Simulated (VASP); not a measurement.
# Lattice of NbB2, functional by functional, part 2 of 2

How much does the relaxed cell of NbB2 depend on the functional? The starting structure is a measured crystal structure from the Crystallography Open Database.

VASP 6.6.1.

Results so far: PBEsol 9.10 Å³ an atom; LDA 8.94 Å³ an atom; PBE 9.28 Å³ an atom; PBEsol + D3(BJ) 8.88 Å³ an atom.

## Step 6: Relaxation with r2SCAN

Level of this step: r2SCAN; plane waves and PAW (Nb_sv, B) (VASP).

r2SCAN adds the kinetic-energy density, costs more than a GGA and is run with LASPH.

The input, INCAR:

```
SYSTEM = NbB2
PREC = Accurate
ENCUT = 450
EDIFF = 1E-06
NELM = 100
ISMEAR = 0
SIGMA = 0.03
LREAL = .FALSE.
ALGO = Normal
METAGGA = R2SCAN
LASPH = .TRUE.
NBANDS = 15
LORBIT = 11
LWAVE = .FALSE.
LCHARG = .FALSE.
KPAR = 2
IBRION = 2
NSW = 50
ISIF = 3
EDIFFG = -0.01
```

The input, POSCAR:

```
NbB2
1.0
    3.1100000000      0.0000000000      0.0000000000
   -1.5550000000      2.6933390058      0.0000000000
    0.0000000000      0.0000000000      3.2700000000
Nb B
1 2
Direct
    0.0000000000      0.0000000000      0.0000000000
    0.6666666667      0.3333333333      0.5000000000
    0.3333333333      0.6666666667      0.5000000000
```

The input, KPOINTS:

```
Automatic mesh
0
Gamma
8 8 6
0 0 0
```

Potentials, in the order of the species: Nb_sv and B (PBE family, release 64).

Command:

```
> mpirun -np 2 vasp_std
```

Log:

```text
[banner, memory and clock lines left out]
running    2 mpi-ranks, on    1 nodes
[...]
[... a notice as in an earlier step ...]

 LDA part: xc-table for (None), standard interpolation
 POSCAR, INCAR and KPOINTS ok, starting setup
[...]
entering main loop
       N       E                     dE             d eps       ncg     rms          rms(c)
DAV:   1     0.108752978822E+03    0.10875E+03   -0.95167E+03  1200   0.115E+03
DAV:   2    -0.445679600082E+02   -0.15332E+03   -0.14893E+03  1452   0.401E+02
DAV:   3    -0.509003298793E+02   -0.63324E+01   -0.61042E+01  2019   0.665E+01
DAV:   4    -0.511105021611E+02   -0.21017E+00   -0.21003E+00  1492   0.116E+01
[...]
DAV:  10    -0.417617652596E+02   -0.26243E-03   -0.63980E-04  1531   0.261E-01    0.745E-02
DAV:  11    -0.417617674779E+02   -0.22183E-05   -0.83973E-05  1868   0.962E-02    0.181E-02
DAV:  12    -0.417617675653E+02   -0.87409E-07   -0.93710E-06  1677   0.313E-02
   1 F= -.41761768E+02 E0= -.41760484E+02  d E =-.417618E+02
[... from here on, the cycles between the ionic steps are left out ...]
   2 F= -.41763185E+02 E0= -.41762361E+02  d E =-.141778E-02
   3 F= -.41766461E+02 E0= -.41765398E+02  d E =-.469385E-02
   4 F= -.41770519E+02 E0= -.41770314E+02  d E =-.405757E-02
   5 F= -.41770524E+02 E0= -.41770306E+02  d E =-.406264E-02
   6 F= -.41770032E+02 E0= -.41769878E+02  d E =0.491860E-03
   7 F= -.41771381E+02 E0= -.41771202E+02  d E =-.857086E-03
[...]
reached required accuracy - stopping structural energy minimisation
```

Run time: 52 s. Hardware: 2 MPI ranks of Intel Xeon 6975P-C (Granite Rapids), shared host; peak memory 0.28 GiB; 100 s of CPU time.

OUTCAR, selected parts (step 6):

```text
  Total        0.0063234      0.0063234     -0.0220899      0.0000000     -0.0000000      0.0000000
  in kB        0.3657489      0.3657489     -1.2776903      0.0000000     -0.0000000      0.0000000
  external PRESSURE =      -0.1820642 kB  Pullay stress =       0.0000000 kB

 POSITION                                       TOTAL-FORCE (eV/Angst)
 -----------------------------------------------------------------------------------
     -1.54982      2.68437      0.00000         0.000000     -0.000000     -0.000000
      1.54982      0.89479      1.66454        -0.000000     -0.000000      0.000000
     -0.00000      1.78958      1.66454         0.000000      0.000000      0.000000
 -----------------------------------------------------------------------------------
    total drift:                               -0.000000      0.000000      0.000000

  FREE ENERGIE OF THE ION-ELECTRON SYSTEM (eV)
  ---------------------------------------------------
  free  energy   TOTEN  =       -41.7713811441 eV

  energy  without entropy=      -41.7710218863  energy(sigma->0) =      -41.77120152

[... 2 parts as in an earlier step ...]

[... 2 further parts left out ...]
[key lines of the parts left out:]
E-fermi :  12.7188
```

With r2SCAN the relaxed cell holds 9.233 Å³ an atom, +1.13 % against the measured cell, with a = 3.100 Å and c = 3.329 Å. That is +1.49 % from PBEsol.

## Step 7: Relaxation with PBEsol+U (Nb d 2 eV)

The U is chosen by hand, not computed for this crystal, and pushes the named shell towards whole occupations.

Changes to INCAR since step 6:

```diff
@@ -9,5 +9,12 @@
 ALGO = Normal
-METAGGA = R2SCAN
+GGA = PS
+NBANDS = 15
+LDAU = .TRUE.
+LDAUTYPE = 2
+LDAUL = 2 -1
+LDAUU = 2 0
+LDAUJ = 0 0
+LDAUPRINT = 1
 LASPH = .TRUE.
-NBANDS = 15
+LMAXMIX = 4
 LORBIT = 11
```

POSCAR is that of step 6.

KPOINTS is that of step 6.

Command:

```
> mpirun -np 2 vasp_std
```

Log:

```text
[... set-up lines as in an earlier step ...]
 entering main loop
       N       E                     dE             d eps       ncg     rms          rms(c)
DAV:   1     0.125935272739E+03    0.12594E+03   -0.92874E+03  1200   0.112E+03
DAV:   2    -0.232604459860E+02   -0.14920E+03   -0.14485E+03  1501   0.390E+02
DAV:   3    -0.288012741430E+02   -0.55408E+01   -0.53054E+01  1865   0.631E+01
DAV:   4    -0.290301757330E+02   -0.22890E+00   -0.22865E+00  1627   0.124E+01
[...]
DAV:  11    -0.254828857440E+02    0.78701E-05   -0.65002E-05  1736   0.975E-02    0.112E-02
DAV:  12    -0.254828837861E+02    0.19579E-05   -0.46146E-06  1598   0.176E-02    0.258E-03
DAV:  13    -0.254828838006E+02   -0.14482E-07   -0.64706E-07   964   0.730E-03
   1 F= -.25482884E+02 E0= -.25482222E+02  d E =-.254829E+02
[... from here on, the cycles between the ionic steps are left out ...]
   2 F= -.25488896E+02 E0= -.25488741E+02  d E =-.601260E-02
   3 F= -.25489855E+02 E0= -.25489657E+02  d E =-.697082E-02
   4 F= -.25490553E+02 E0= -.25490362E+02  d E =-.698500E-03
   5 F= -.25491330E+02 E0= -.25491185E+02  d E =-.147542E-02
   6 F= -.25491329E+02 E0= -.25491183E+02  d E =-.147458E-02
   7 F= -.25491339E+02 E0= -.25491190E+02  d E =-.101206E-04
   8 F= -.25491351E+02 E0= -.25491204E+02  d E =-.214607E-04
[...]
reached required accuracy - stopping structural energy minimisation
```

Wall time 17 s (2 MPI ranks); peak memory 0.27 GiB.

From OUTCAR (step 7):

```text
  Total       -0.0025095     -0.0025095      0.0120399      0.0000000     -0.0000000      0.0000000
  in kB       -0.1456116     -0.1456116      0.6986091      0.0000000     -0.0000000      0.0000000
  external PRESSURE =       0.1357953 kB  Pullay stress =       0.0000000 kB

 POSITION                                       TOTAL-FORCE (eV/Angst)
 -----------------------------------------------------------------------------------
      0.00000      0.00000      0.00000        -0.000000      0.000000     -0.000000
      1.54977      0.89476      1.65938         0.000000     -0.000000      0.000000
     -0.00000      1.78952      1.65938        -0.000000      0.000000      0.000000
 -----------------------------------------------------------------------------------
    total drift:                               -0.000000      0.000000      0.000000

  FREE ENERGIE OF THE ION-ELECTRON SYSTEM (eV)
  ---------------------------------------------------
  free  energy   TOTEN  =       -25.4913506701 eV

  energy  without entropy=      -25.4910563538  energy(sigma->0) =      -25.49120351

[... 2 parts as in an earlier step ...]

[... 2 further parts left out ...]
[key lines of the parts left out:]
E-fermi :  12.7885
```

With PBEsol+U (Nb d 2 eV) the relaxed cell holds 9.204 Å³ an atom, +0.81 % against the measured cell, with a = 3.100 Å and c = 3.319 Å. That is +1.16 % from PBEsol.

## Step 8: Relaxation with LDA+U (Nb d 2 eV)

Changes to INCAR since step 7:

```diff
@@ -9,3 +9,3 @@
 ALGO = Normal
-GGA = PS
+GGA = CA
 NBANDS = 15
```

POSCAR is that of step 7.

KPOINTS is that of step 7.

The projector-augmented-wave data sets are Nb_sv and B (LDA family, release 64).

Command:

```
> mpirun -np 2 vasp_std
```

Log:

```text
[... set-up lines as in an earlier step ...]
 entering main loop
       N       E                     dE             d eps       ncg     rms          rms(c)
DAV:   1     0.132552831903E+03    0.13255E+03   -0.92164E+03  1200   0.113E+03
DAV:   2    -0.239030284209E+02   -0.15646E+03   -0.15131E+03  1515   0.410E+02
DAV:   3    -0.300858624752E+02   -0.61828E+01   -0.60787E+01  1837   0.694E+01
DAV:   4    -0.303771786820E+02   -0.29132E+00   -0.29093E+00  1652   0.144E+01
[...]
DAV:  10    -0.266099363366E+02    0.65065E-04   -0.24557E-04  1693   0.155E-01    0.247E-02
DAV:  11    -0.266099295897E+02    0.67469E-05   -0.24153E-05  1848   0.662E-02    0.921E-03
DAV:  12    -0.266099288782E+02    0.71153E-06   -0.21537E-06  1357   0.134E-02
   1 F= -.26609929E+02 E0= -.26609294E+02  d E =-.266099E+02
[... from here on, the cycles between the ionic steps are left out ...]
   2 F= -.26614164E+02 E0= -.26614007E+02  d E =-.423474E-02
   3 F= -.26619339E+02 E0= -.26619140E+02  d E =-.941052E-02
   4 F= -.26621375E+02 E0= -.26621147E+02  d E =-.203561E-02
   5 F= -.26621668E+02 E0= -.26621509E+02  d E =-.232879E-02
   6 F= -.26621669E+02 E0= -.26621511E+02  d E =-.232918E-02
   7 F= -.26621667E+02 E0= -.26621511E+02  d E =-.232784E-02
   8 F= -.26621667E+02 E0= -.26621516E+02  d E =0.334700E-06
   9 F= -.26621680E+02 E0= -.26621528E+02  d E =-.129322E-04
[...]
reached required accuracy - stopping structural energy minimisation
```

Wall time 13 s (2 MPI ranks); peak memory 0.25 GiB; 25 s of CPU time.

From OUTCAR (step 8):

```text
  Total       -0.0068509     -0.0068509      0.0091219      0.0000000      0.0000000      0.0000000
  in kB       -0.4044625     -0.4044625      0.5385354      0.0000000      0.0000000      0.0000000
  external PRESSURE =      -0.0901298 kB  Pullay stress =       0.0000000 kB

 POSITION                                       TOTAL-FORCE (eV/Angst)
 -----------------------------------------------------------------------------------
     -1.53977      2.66696     -0.00000        -0.000000     -0.000000     -0.000000
      1.53977      0.88899      1.65215         0.000000     -0.000000     -0.000000
     -0.00000      1.77798      1.65215        -0.000000      0.000000      0.000000
 -----------------------------------------------------------------------------------
    total drift:                               -0.000000      0.000000      0.000000

  FREE ENERGIE OF THE ION-ELECTRON SYSTEM (eV)
  ---------------------------------------------------
  free  energy   TOTEN  =       -26.6216801730 eV

  energy  without entropy=      -26.6213748437  energy(sigma->0) =      -26.62152751

[... 2 parts as in an earlier step ...]

[... 2 further parts left out ...]
[key lines of the parts left out:]
E-fermi :  13.0878
```

Logs of long relaxations may skip ionic steps without a mark.

With LDA+U (Nb d 2 eV) the relaxed cell holds 9.046 Å³ an atom, -0.92 % against the measured cell, with a = 3.080 Å and c = 3.304 Å. That is -0.57 % from PBEsol.

## Step 9: Relaxation with r2SCAN + rVV10

rVV10 adds a nonlocal correlation energy for dispersion.

The input, INCAR:

```
SYSTEM = NbB2
PREC = Accurate
ENCUT = 450
EDIFF = 1E-06
NELM = 100
ISMEAR = 0
SIGMA = 0.03
LREAL = .FALSE.
ALGO = Normal
METAGGA = R2SCAN
LUSE_VDW = .TRUE.
IVDW_NL = 2
BPARAM = 11.95
CPARAM = 0.0093
LASPH = .TRUE.
NBANDS = 15
LORBIT = 11
LWAVE = .FALSE.
LCHARG = .FALSE.
KPAR = 2
IBRION = 2
NSW = 50
ISIF = 3
EDIFFG = -0.01
```

POSCAR is that of step 8.

KPOINTS is that of step 8.

The projector-augmented-wave data sets are Nb_sv and B (PBE family, release 64).

Command:

```
> mpirun -np 2 vasp_std
```

Log:

```text
[banner, memory and clock lines left out]
running    2 mpi-ranks, on    1 nodes
[...]
|                                                                             |
|               ----> ADVICE to this user running VASP <----                  |
|                                                                             |
|     You have switched on vdW-DFT.                                           |
|     This routine was written and supplied by Jiri Klimes. We recommend      |
|     that you carefully read and cite the following publications:            |
|       J. Klimes, D.R. Bowler, A. Michelides                                 |
|          J. Phys.: Cond Matt. 22 022201 (2010)                              |
|       J. Klimes, D.R. Bowler, A. Michelides                                 |
|          Phys. Rev. B. 83, 195131 (2011)                                    |
|     and references therein.                                                 |
|                                                                             |

[...]
DAV:  10    -0.415574685062E+02   -0.26057E-03   -0.63507E-04  1524   0.261E-01    0.744E-02
Total rVV10 correction in eV:      0.2041450    19.3708096
Total rVV10 correction in eV:      0.2041450    19.3708096
DAV:  11    -0.415574687718E+02   -0.26555E-06   -0.79915E-05  1899   0.952E-02    0.177E-02
Total rVV10 correction in eV:      0.2041500    19.3708096
Total rVV10 correction in eV:      0.2041500    19.3708096
DAV:  12    -0.415574691907E+02   -0.41895E-06   -0.83447E-06  1675   0.295E-02
Total rVV10 correction in eV:      0.2041498    19.3708096
Total rVV10 correction in eV:      0.2041498    19.3708096
Total rVV10 correction in eV:      0.2041511    19.3708096
Total rVV10 correction in eV:      0.2041511    19.3708096
   1 F= -.41557469E+02 E0= -.41556187E+02  d E =-.415575E+02
[... from here on, the cycles between the ionic steps are left out ...]
   2 F= -.41560065E+02 E0= -.41559268E+02  d E =-.259622E-02
   3 F= -.41560937E+02 E0= -.41559974E+02  d E =-.346738E-02
   4 F= -.41563935E+02 E0= -.41563624E+02  d E =-.299869E-02
   5 F= -.41564013E+02 E0= -.41563776E+02  d E =-.307662E-02
   6 F= -.41564900E+02 E0= -.41564728E+02  d E =-.886936E-03
   7 F= -.41565134E+02 E0= -.41564946E+02  d E =-.112061E-02
[...]
reached required accuracy - stopping structural energy minimisation
```

It took 1.9 min on 2 MPI ranks; peak memory 0.42 GiB.

Parts of OUTCAR (step 9):

```text
  Total        0.0073628      0.0073628     -0.0145664      0.0000000     -0.0000000      0.0000000
  in kB        0.4272278      0.4272278     -0.8452160      0.0000000     -0.0000000      0.0000000
  external PRESSURE =       0.0030798 kB  Pullay stress =       0.0000000 kB

 POSITION                                       TOTAL-FORCE (eV/Angst)
 -----------------------------------------------------------------------------------
      0.00000      0.00000      0.00000         0.000000     -0.000000     -0.000000
      1.54868      0.89413      1.66169         0.000000      0.000000     -0.000000
     -0.00000      1.78827      1.66169        -0.000000     -0.000000      0.000000
 -----------------------------------------------------------------------------------
    total drift:                               -0.000000      0.000000      0.000000

  FREE ENERGIE OF THE ION-ELECTRON SYSTEM (eV)
  ---------------------------------------------------
  free  energy   TOTEN  =       -41.5651337937 eV

  energy  without entropy=      -41.5647579362  energy(sigma->0) =      -41.56494586

[... 2 parts as in an earlier step ...]

[... 2 further parts left out ...]
[key lines of the parts left out:]
E-fermi :  12.7572
```

With r2SCAN + rVV10 the relaxed cell holds 9.204 Å³ an atom, +0.81 % against the measured cell, with a = 3.097 Å and c = 3.323 Å. That is +1.16 % from PBEsol.

## Step 10: All runs side by side

| level | volume (Å³/atom) | against the measured cell (%) | a (Å) | c (Å) | pressure left (GPa) | core minutes |
| --- | --- | --- | --- | --- | --- | --- |
| PBEsol | 9.098 | -0.35 | 3.0932 | 3.2941 | 0.01 | 0.38 |
| LDA | 8.942 | -2.06 | 3.072 | 3.2821 | 0.13 | 0.273 |
| PBE | 9.276 | 1.6 | 3.1063 | 3.3302 | 0.04 | 0.373 |
| PBEsol + D3(BJ) | 8.876 | -2.79 | 3.0695 | 3.2633 | 0.16 | 0.36 |
| r2SCAN | 9.233 | 1.13 | 3.0996 | 3.3291 | -0.02 | 1.73 |
| PBEsol+U (Nb d 2 eV) | 9.204 | 0.81 | 3.0995 | 3.3188 | 0.01 | 0.567 |
| LDA+U (Nb d 2 eV) | 9.046 | -0.92 | 3.0795 | 3.3043 | -0.01 | 0.44 |
| r2SCAN + rVV10 | 9.204 | 0.81 | 3.0974 | 3.3234 | 0.0 | 3.7 |

Core minutes are wall time times ranks, summed over the relaxations behind a row (those for a bulk modulus apart), on shared hosts.

## Step 11: Results

| Quantity | Value |
| --- | --- |
| volume, PBEsol | 9.098 Å³/atom |
| volume, LDA | 8.942 Å³/atom |
| volume, PBE | 9.276 Å³/atom |
| volume, PBEsol + D3(BJ) | 8.876 Å³/atom |
| volume, r2SCAN | 9.233 Å³/atom |
| volume, PBEsol+U (Nb d 2 eV) | 9.204 Å³/atom |
| volume, LDA+U (Nb d 2 eV) | 9.046 Å³/atom |
| volume, r2SCAN + rVV10 | 9.204 Å³/atom |

What this shows: Across 8 levels the volume of NbB2 spans 4.5 %, from 8.88 Å³ an atom (PBEsol + D3(BJ)) to 9.28 Å³ (PBE). Against the measured volume of the starting structure, PBEsol comes nearest (-0.4 %) and PBEsol + D3(BJ) lies farthest (-2.8 %). The measured cell holds zero-point expansion and, unless it was taken cold, thermal expansion, which the runs lack, so small differences decide nothing. Adding D3(BJ) to PBEsol changes the volume by -2.4 %. Adding rVV10 to r2SCAN changes the volume by -0.3 %. LASPH is on in some of these runs and off in others, which adds a little to the differences. All runs keep the symmetry of the start, so they can't find a distortion of lower symmetry. Further runs on this material are not shown.

[Lines on the potential files, build, host, timing and source positions are cut from VASP's logs without a mark.]

[Logs are printed without paths, hosts, clocks, repeated set-up lines and the standing remarks that a program may print on its own settings, such as how far it seeks lower states.]

[Hosts, paths, dates, database ids (printed as entryN), source tags and the programs' standing remarks are cut or masked in the printed files.]
